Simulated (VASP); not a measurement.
# Os4Ru3 in VASP: further runs, part 2 of 3

VASP 6.6.1. The steps go on from the part before.

## Step 3: Work function, revPBE

The input, INCAR:

```
ALGO = Fast
DIPOL = 0.5 0.5 0.500
EDIFF = 1E-6
ENCUT = 520
GGA = RE
IDIPOL = 3
ISIF = 2
ISMEAR = -1
LASPH = True
LCHARG = True
LDIPOL = True
LELF = True
LREAL = False
LVACPOTAV = True
LVHAR = True
LWAVE = False
NELM = 60
PREC = Accurate
SIGMA = 0.05
```

The input, KPOINTS:

```
k-points
0
Gamma
  8 8 1
```

The input, POSCAR:

```
Os4Ru3
1.0
    2.7270104592      0.0000000000      0.0000000000
   -1.3635052296      2.3616603341      0.0000000000
    0.0000000000      0.0000000000     27.9009601800
Os Ru
4 3
Direct
    0.6666666700      0.3333333400      0.2688079533
    0.6666666700      0.3333333400      0.4229359844
    0.6666666700      0.3333333400      0.5770640156
    0.6666666700      0.3333333400      0.7311920467
    0.3333333300      0.6666666600      0.3458719688
    0.3333333300      0.6666666600      0.5000000000
    0.3333333300      0.6666666600      0.6541280312
```

Potentials or basis: VASP PAW PBE potentials, release 64 (Os, Ru_pv).

Command:

```
$ cat potpaw_PBE.64/Os/POTCAR potpaw_PBE.64/Ru_pv/POTCAR > POTCAR
$ mpirun -np 1 vasp_std > vasp.out
```

OUTCAR:

```text
EDIFF = 1E-6
   ENCUT = 520
   GGA = RE
   ISIF = 2
   ISMEAR = -1
   LASPH = True
   LREAL = False
   NELM = 60
   PREC = Accurate

 ion  position               nearest neighbor table
   1  0.667  0.333  0.269-   5 2.66   5 2.66   5 2.66
   2  0.667  0.333  0.423-   5 2.66   6 2.66   5 2.66   6 2.66   5 2.66   6 2.66
   3  0.667  0.333  0.577-   6 2.66   7 2.66   6 2.66   7 2.66   6 2.66   7 2.66
   4  0.667  0.333  0.731-   7 2.66   7 2.66   7 2.66
   5  0.333  0.667  0.346-   1 2.66   1 2.66   2 2.66   2 2.66   1 2.66   2 2.66
   6  0.333  0.667  0.500-   2 2.66   3 2.66   2 2.66   3 2.66   2 2.66   3 2.66
   7  0.333  0.667  0.654-   4 2.66   4 2.66   3 2.66   3 2.66   4 2.66   3 2.66

  LATTYP: Found a hexagonal cell.
 ALAT       =     2.7270104592
 C/A-ratio  =    10.2313359620

  Lattice vectors:

 A1 = (   2.7270104592,   0.0000000000,   0.0000000000)
 A2 = (  -1.3635052296,   2.3616603341,   0.0000000000)
 A3 = (   0.0000000000,   0.0000000000,  27.9009601800)

Analysis of symmetry for initial positions (statically):
=====================================================================
 Subroutine PRICEL returns:
 Original cell was already a primitive cell.

 Routine SETGRP: Setting up the symmetry group for a
 hexagonal supercell.

 Subroutine GETGRP returns: Found 12 space group operations
 (whereof 12 operations were pure point group operations)
 out of a pool of 24 trial point group operations.

The static configuration has the point symmetry D_3h.

Analysis of symmetry for dynamics (positions and initial velocities):
=====================================================================
 Subroutine PRICEL returns:
 Original cell was already a primitive cell.

 Routine SETGRP: Setting up the symmetry group for a
 hexagonal supercell.

 Subroutine GETGRP returns: Found 12 space group operations
 (whereof 12 operations were pure point group operations)
 out of a pool of 24 trial point group operations.

The dynamic configuration has the point symmetry D_3h.

 Subroutine INISYM returns: Found 12 space group operations
 (whereof 12 operations are pure point group operations),
 and found     1 'primitive' translations

----------------------------------------------------------------------------------------

                                     Primitive cell

  volume of cell :     179.6898

  direct lattice vectors                    reciprocal lattice vectors
     2.727010459  0.000000000  0.000000000     0.366701931  0.211715458  0.000000000
    -1.363505230  2.361660334  0.000000000     0.000000000  0.423430917  0.000000000
     0.000000000  0.000000000 27.900960180     0.000000000  0.000000000  0.035841060

  length of vectors
     2.727010459  2.727010459 27.900960180     0.423430917  0.423430917  0.035841060

  position of ions in fractional coordinates (direct lattice)
     0.666666670  0.333333340  0.268807953
     0.666666670  0.333333340  0.422935984
     0.666666670  0.333333340  0.577064016
     0.666666670  0.333333340  0.731192047
[... 47 lines left out ...]
  0.125000  0.125000  0.000000      6.000000
  0.250000  0.125000  0.000000     12.000000
  0.375000  0.125000  0.000000     12.000000
  0.250000  0.250000  0.000000      6.000000
  0.375000  0.250000  0.000000      6.000000
   k-points           NKPTS =     10   k-points in BZ     NKDIM =     10   number of bands    NBANDS=     44
   number of dos      NEDOS =    301   number of ions     NIONS =      7
   total plane-waves  NPLWV =  84000
   dimension x,y,z NGX =    20 NGY =   20 NGZ =  210
   dimension x,y,z NGXF=    40 NGYF=   40 NGZF=  420
   ions per type =               4   3
   NGX,Y,Z   is equivalent  to a cutoff of  12.19, 12.19, 12.51 a.u.
   NGXF,Y,Z  is equivalent  to a cutoff of  24.39, 24.39, 25.03 a.u.
 SYSTEM =  unknown system
   PREC   = accura    normal or accurate (medium, high low for compatibility)
   ISTART =      0    job   : 0-new  1-cont  2-samecut
   ICHARG =      2    charge: 1-file 2-atom 10-const
   ISPIN  =      1    spin polarized calculation?
   LNONCOLLINEAR =      F non collinear calculations
   LSORBIT =      F    spin-orbit coupling
   LASPH  =      T    aspherical Exc in radial PAW
   ENCUT  =  520.0 eV  38.22 Ry    6.18 a.u.   5.07  5.07 51.88*2*pi/ulx,y,z
   NELM   =     60;   NELMIN=  2; NELMDL= -5     # of ELM steps
   EDIFF  = 0.1E-05   stopping-criterion for ELM
   LREAL  =      F    real-space projection
   EDIFFG = 0.1E-04   stopping-criterion for IOM
   NSW    =      0    number of steps for IOM
   IBRION =     -1    ionic relax: 0-MD 1-quasi-New 2-CG
   NFREE  =      0    steps in history (QN), initial steepest desc. (CG)
   ISIF   =      2    stress and relaxation
   ISYM   =      2    0-nonsym 1-usesym 2-fastsym
   POTIM  = 0.5000    time-step for ionic-motion
   TEBEG  =    0.0;   TEEND  =   0.0 temperature during run
   PSTRESS=    0.0 pullay stress
   NELECT =      74.0000    total number of electrons
   NUPDOWN=      -1.0000    fix difference up-down
   EMIN   =  10.00;   EMAX   =-10.00  energy-range for DOS
   EFERMI =   0.00;   METHOD = LEGACY
   ISMEAR =    -1;   SIGMA  =   0.05  broadening in eV -4-tet -1-fermi 0-gaus
   EFERMI_NEDOS =   21; number of points for ismear=-14 and -15
   IALGO  =     68    algorithm
   IMIX   =      4    mixing-type and parameters
     AMIX     =   0.40;   BMIX     =  1.00
     AMIX_MAG =   1.60;   BMIX_MAG =  1.00
  volume/ion in A,a.u.               =      25.67       173.23
  Fermi-wavevector in a.u.,A,eV,Ry     =   1.217992  2.301670 20.184289  1.483503
  Thomas-Fermi vector in A             =   2.353293
   LORBIT       =      0    0 simple, 1 ext, 2 COOP (PROOUT), +10 PAW based schemes
   GGA     = RE    functional components
   LHFCALC =     F    Hartree Fock is set to
   AEXX    =    0.0000 exact exchange contribution
   IVDW    =     0    specifies the selected vdW correction
   LEPSILON=     F    determine dielectric tensor
   LRPA    =     F    only Hartree local field effects (RPA)
 non-spin polarized calculation
 RMM-DIIS sequential band-by-band and
  energy-cutoff  :      520.00
  volume of cell :      179.69
 maximum number of plane-waves:      4877
   NGX = 11   NGY = 11   NGZ =103

 dipolmoment           0.000000      0.000000     -0.000000 electrons x Angstroem

 number of electron      74.0000006 magnetization

 dipolmoment           0.000000      0.000000      0.000000 electrons x Angstroem

 Free energy of the ion-electron system (eV)
  ---------------------------------------------------
  ext. energy  EPLUGINS =         0.00000000
  ---------------------------------------------------
  free energy    TOTEN  =       -66.88379175 eV

  energy without entropy =      -66.82061401  energy(sigma->0) =      -66.85220288

 E-fermi :   3.4322     XC(G=0):  -8.3340

 val. band max:        3.4282590642   @ k =   0.3750   0.1250   0.0000
 cond. band min:       3.4378499975   @ k =   0.1250   0.0000   0.0000
 fundamental gap:      0.0095909333
 Fermi energy:         3.4322171249

 k-point     1 :       0.0000    0.0000    0.0000
  band No.  band energies     occupation
      1     -39.8516      2.00000
      2     -39.8506      2.00000
      3     -39.7639      2.00000
      4     -39.3945      2.00000
      5     -39.3945      2.00000
      6     -39.3944      2.00000
[... 459 lines left out ...]
     43       5.1414      0.00000
     44       5.2230      0.00000

------------------------ aborting loop because EDIFF is reached ----------------------------------------

  FORCE on cell =-STRESS in cart. coord.  units (eV):
  Direction    XX          YY          ZZ          XY          YZ          ZX
  --------------------------------------------------------------------------------------
  -------------------------------------------------------------------------------------
  Total       -0.9377904     -0.9377904      0.8752679      0.0000000     -0.0000000     -0.0000000
  in kB       -8.3616688     -8.3616688      7.8041965      0.0000000     -0.0000000     -0.0000000
  external PRESSURE =      -2.9730470 kB  Pullay stress =       0.0000000 kB

 VOLUME and BASIS-vectors are now :
 -----------------------------------------------------------------------------
  energy-cutoff  :      520.00
  volume of cell :      179.69
      direct lattice vectors                 reciprocal lattice vectors
     2.727010459  0.000000000  0.000000000     0.366701931  0.211715458  0.000000000
    -1.363505230  2.361660334  0.000000000     0.000000000  0.423430917  0.000000000
     0.000000000  0.000000000 27.900960180     0.000000000  0.000000000  0.035841060

 POSITION                                       TOTAL-FORCE (eV/Angst)
 -----------------------------------------------------------------------------------
      1.36351      0.78722      7.50000         0.000000     -0.000000      0.512772
      1.36351      0.78722     11.80032         0.000000     -0.000000     -0.152039
      1.36351      0.78722     16.10064         0.000000     -0.000000      0.152039
      1.36351      0.78722     20.40096         0.000000     -0.000000     -0.512772
      0.00000      1.57444      9.65016        -0.000000      0.000000     -0.805991
      0.00000      1.57444     13.95048         0.000000     -0.000000      0.000000
      0.00000      1.57444     18.25080        -0.000000      0.000000      0.805991
 -----------------------------------------------------------------------------------
    total drift:                               -0.000000      0.000041     -0.000000

  FREE ENERGIE OF THE ION-ELECTRON SYSTEM (eV)
  ---------------------------------------------------
  free  energy   TOTEN  =       -66.8837917476 eV

  energy  without entropy=      -66.8206140117  energy(sigma->0) =      -66.85220288

 vacuum level on the upper side and lower side of the slab         8.711         8.711
```

Wall time 1.9 min (1 thread of AMD EPYC 9R45 (Zen 5), shared host); peak memory 0.28 GiB.

What came out:

```
Free energy                     : -66.8838 eV
Largest force                   : 0.806 eV/Å
Band gap on the k mesh          : none (metal or under the smearing width)
Work function of the upper face : 5.28 eV
Work function of the lower face : 5.28 eV
```

Forces on the atoms (eV/Å):
```
Os   0.000  0.000  0.513
Os   0.000  0.000 -0.152
Os   0.000  0.000  0.152
Os   0.000  0.000 -0.513
Ru   0.000  0.000 -0.806
Ru   0.000  0.000  0.000
Ru   0.000  0.000  0.806
```

Levels at points of the mesh, in eV from the Fermi level:
| k point | band 33 | band 34 | band 35 | band 36 | band 37 | band 38 | band 39 | band 40 |
| --- | --- | --- | --- | --- | --- | --- | --- | --- |
| (0.00, 0.00, 0.00) | -2.11 | -1.98 | -1.98 | -1.16 | -1.16 | -0.92 | -0.57 | -0.57 |
| (0.50, 0.00, 0.00) | 0.31 | 0.77 | 1.20 | 1.39 | 1.39 | 1.48 | 1.54 | 1.79 |

Caveat: the PAW data sets were made with another functional, which shifts forces and pressure a little. Spin-orbit coupling is left out, which matters for the levels of Os.

## Step 4: Work function, BLYP

INCAR: that of step 3 with these lines changed.

```diff
@@ -1 +1,5 @@
+AGGAC = 1.0
+AGGAX = 1.0
+ALDAC = 0.0
+ALDAX = 1.0
 ALGO = Fast
@@ -4,3 +8,3 @@
 ENCUT = 520
-GGA = RE
+GGA = B5
 IDIPOL = 3
```

KPOINTS is that of step 3.

POSCAR is that of step 3.

Potentials or basis: VASP PAW PBE potentials, release 64 (Os, Ru_pv).

Command:

```
$ cat potpaw_PBE.64/Os/POTCAR potpaw_PBE.64/Ru_pv/POTCAR > POTCAR
$ mpirun -np 1 vasp_std > vasp.out
```

OUTCAR:

```text
EDIFF = 1E-6
   ENCUT = 520
   GGA = B5
   ISIF = 2
   ISMEAR = -1
   LASPH = True
   LREAL = False
   NELM = 60
   PREC = Accurate

 ion  position               nearest neighbor table
   1  0.667  0.333  0.269-   5 2.66   5 2.66   5 2.66
   2  0.667  0.333  0.423-   5 2.66   6 2.66   5 2.66   6 2.66   5 2.66   6 2.66
   3  0.667  0.333  0.577-   6 2.66   7 2.66   6 2.66   7 2.66   6 2.66   7 2.66
   4  0.667  0.333  0.731-   7 2.66   7 2.66   7 2.66
   5  0.333  0.667  0.346-   1 2.66   1 2.66   2 2.66   2 2.66   1 2.66   2 2.66
   6  0.333  0.667  0.500-   2 2.66   3 2.66   2 2.66   3 2.66   2 2.66   3 2.66
   7  0.333  0.667  0.654-   4 2.66   4 2.66   3 2.66   3 2.66   4 2.66   3 2.66

  LATTYP: Found a hexagonal cell.
 ALAT       =     2.7270104592
 C/A-ratio  =    10.2313359620

  Lattice vectors:

 A1 = (   2.7270104592,   0.0000000000,   0.0000000000)
 A2 = (  -1.3635052296,   2.3616603341,   0.0000000000)
 A3 = (   0.0000000000,   0.0000000000,  27.9009601800)

Analysis of symmetry for initial positions (statically):
[... 181 lines left out ...]
  band No.  band energies     occupation
      1     -39.3346      2.00000
      2     -39.3336      2.00000
      3     -39.2467      2.00000
      4     -38.8700      2.00000
      5     -38.8700      2.00000
      6     -38.8700      2.00000
[... 459 lines left out ...]
     43       5.5029      0.00000
     44       5.5858      0.00000

------------------------ aborting loop because EDIFF is reached ----------------------------------------

  FORCE on cell =-STRESS in cart. coord.  units (eV):
  Direction    XX          YY          ZZ          XY          YZ          ZX
  --------------------------------------------------------------------------------------
  -------------------------------------------------------------------------------------
  Total        7.9780725      7.9780725      8.4905616      0.0000000      0.0000000      0.0000000
  in kB       71.1353008     71.1353008     75.7048338      0.0000000      0.0000000      0.0000000
  external PRESSURE =      72.6584785 kB  Pullay stress =       0.0000000 kB

 VOLUME and BASIS-vectors are now :
 -----------------------------------------------------------------------------
  energy-cutoff  :      520.00
  volume of cell :      179.69
      direct lattice vectors                 reciprocal lattice vectors
     2.727010459  0.000000000  0.000000000     0.366701931  0.211715458  0.000000000
    -1.363505230  2.361660334  0.000000000     0.000000000  0.423430917  0.000000000
     0.000000000  0.000000000 27.900960180     0.000000000  0.000000000  0.035841060

 POSITION                                       TOTAL-FORCE (eV/Angst)
 -----------------------------------------------------------------------------------
      1.36351      0.78722      7.50000        -0.000000      0.000000     -0.069038
      1.36351      0.78722     11.80032        -0.000000      0.000000     -0.147770
      1.36351      0.78722     16.10064        -0.000000     -0.000000      0.147770
      1.36351      0.78722     20.40096        -0.000000      0.000000      0.069038
      0.00000      1.57444      9.65016         0.000000     -0.000000     -0.816911
      0.00000      1.57444     13.95048        -0.000000      0.000000      0.000000
      0.00000      1.57444     18.25080        -0.000000     -0.000000      0.816911
 -----------------------------------------------------------------------------------
    total drift:                               -0.000000      0.000041     -0.000000

  FREE ENERGIE OF THE ION-ELECTRON SYSTEM (eV)
  ---------------------------------------------------
  free  energy   TOTEN  =       -60.4610170340 eV

  energy  without entropy=      -60.3900034085  energy(sigma->0) =      -60.42551022

 vacuum level on the upper side and lower side of the slab         8.883         8.883
```

OSZICAR:

```text
N       E                     dE             d eps       ncg     rms          rms(c)
DAV:   1     0.724807158935E+03    0.72481E+03   -0.41460E+04  1064   0.159E+03
DAV:   2    -0.146054509067E+02   -0.73941E+03   -0.71615E+03   944   0.520E+02
DAV:   3    -0.620937260048E+02   -0.47488E+02   -0.44738E+02  1200   0.108E+02
DAV:   4    -0.648954910904E+02   -0.28018E+01   -0.27025E+01  1148   0.220E+01
[... 25 lines left out ...]
RMM:  30    -0.604610076222E+02   -0.43093E-05   -0.32099E-05   501   0.333E-03    0.131E-03
RMM:  31    -0.604610121288E+02   -0.45066E-05   -0.33747E-05   495   0.282E-03    0.512E-04
RMM:  32    -0.604610142299E+02   -0.21011E-05   -0.16798E-05   367   0.229E-03    0.596E-04
RMM:  33    -0.604610160805E+02   -0.18506E-05   -0.17741E-05   317   0.192E-03    0.683E-04
RMM:  34    -0.604610170340E+02   -0.95349E-06   -0.94502E-06   280   0.177E-03
   1 F= -.60461017E+02 E0= -.60425510E+02  d E =-.710136E-01
```

Run time: 3.4 min. Hardware: 1 thread of AMD EPYC 9R45 (Zen 5), shared host; peak memory 0.28 GiB.

What came out:

- Free energy: -60.4610 eV
- Largest force: 0.817 eV/Å
- Band gap on the k mesh: none (metal or under the smearing width)
- Work function of the upper face: 5.07 eV
- Work function of the lower face: 5.07 eV

Forces in eV/Å, atoms in the order of the input:
```
Os   0.000  0.000 -0.069
Os   0.000  0.000 -0.148
Os   0.000  0.000  0.148
Os   0.000  0.000  0.069
Ru   0.000  0.000 -0.817
Ru   0.000  0.000  0.000
Ru   0.000  0.000  0.817
```

Caveat: the PAW data sets were made with another functional, which shifts forces and pressure a little. The run has no spin-orbit coupling, so splittings on Os are missing.

(Continued in part 3 of 3.)
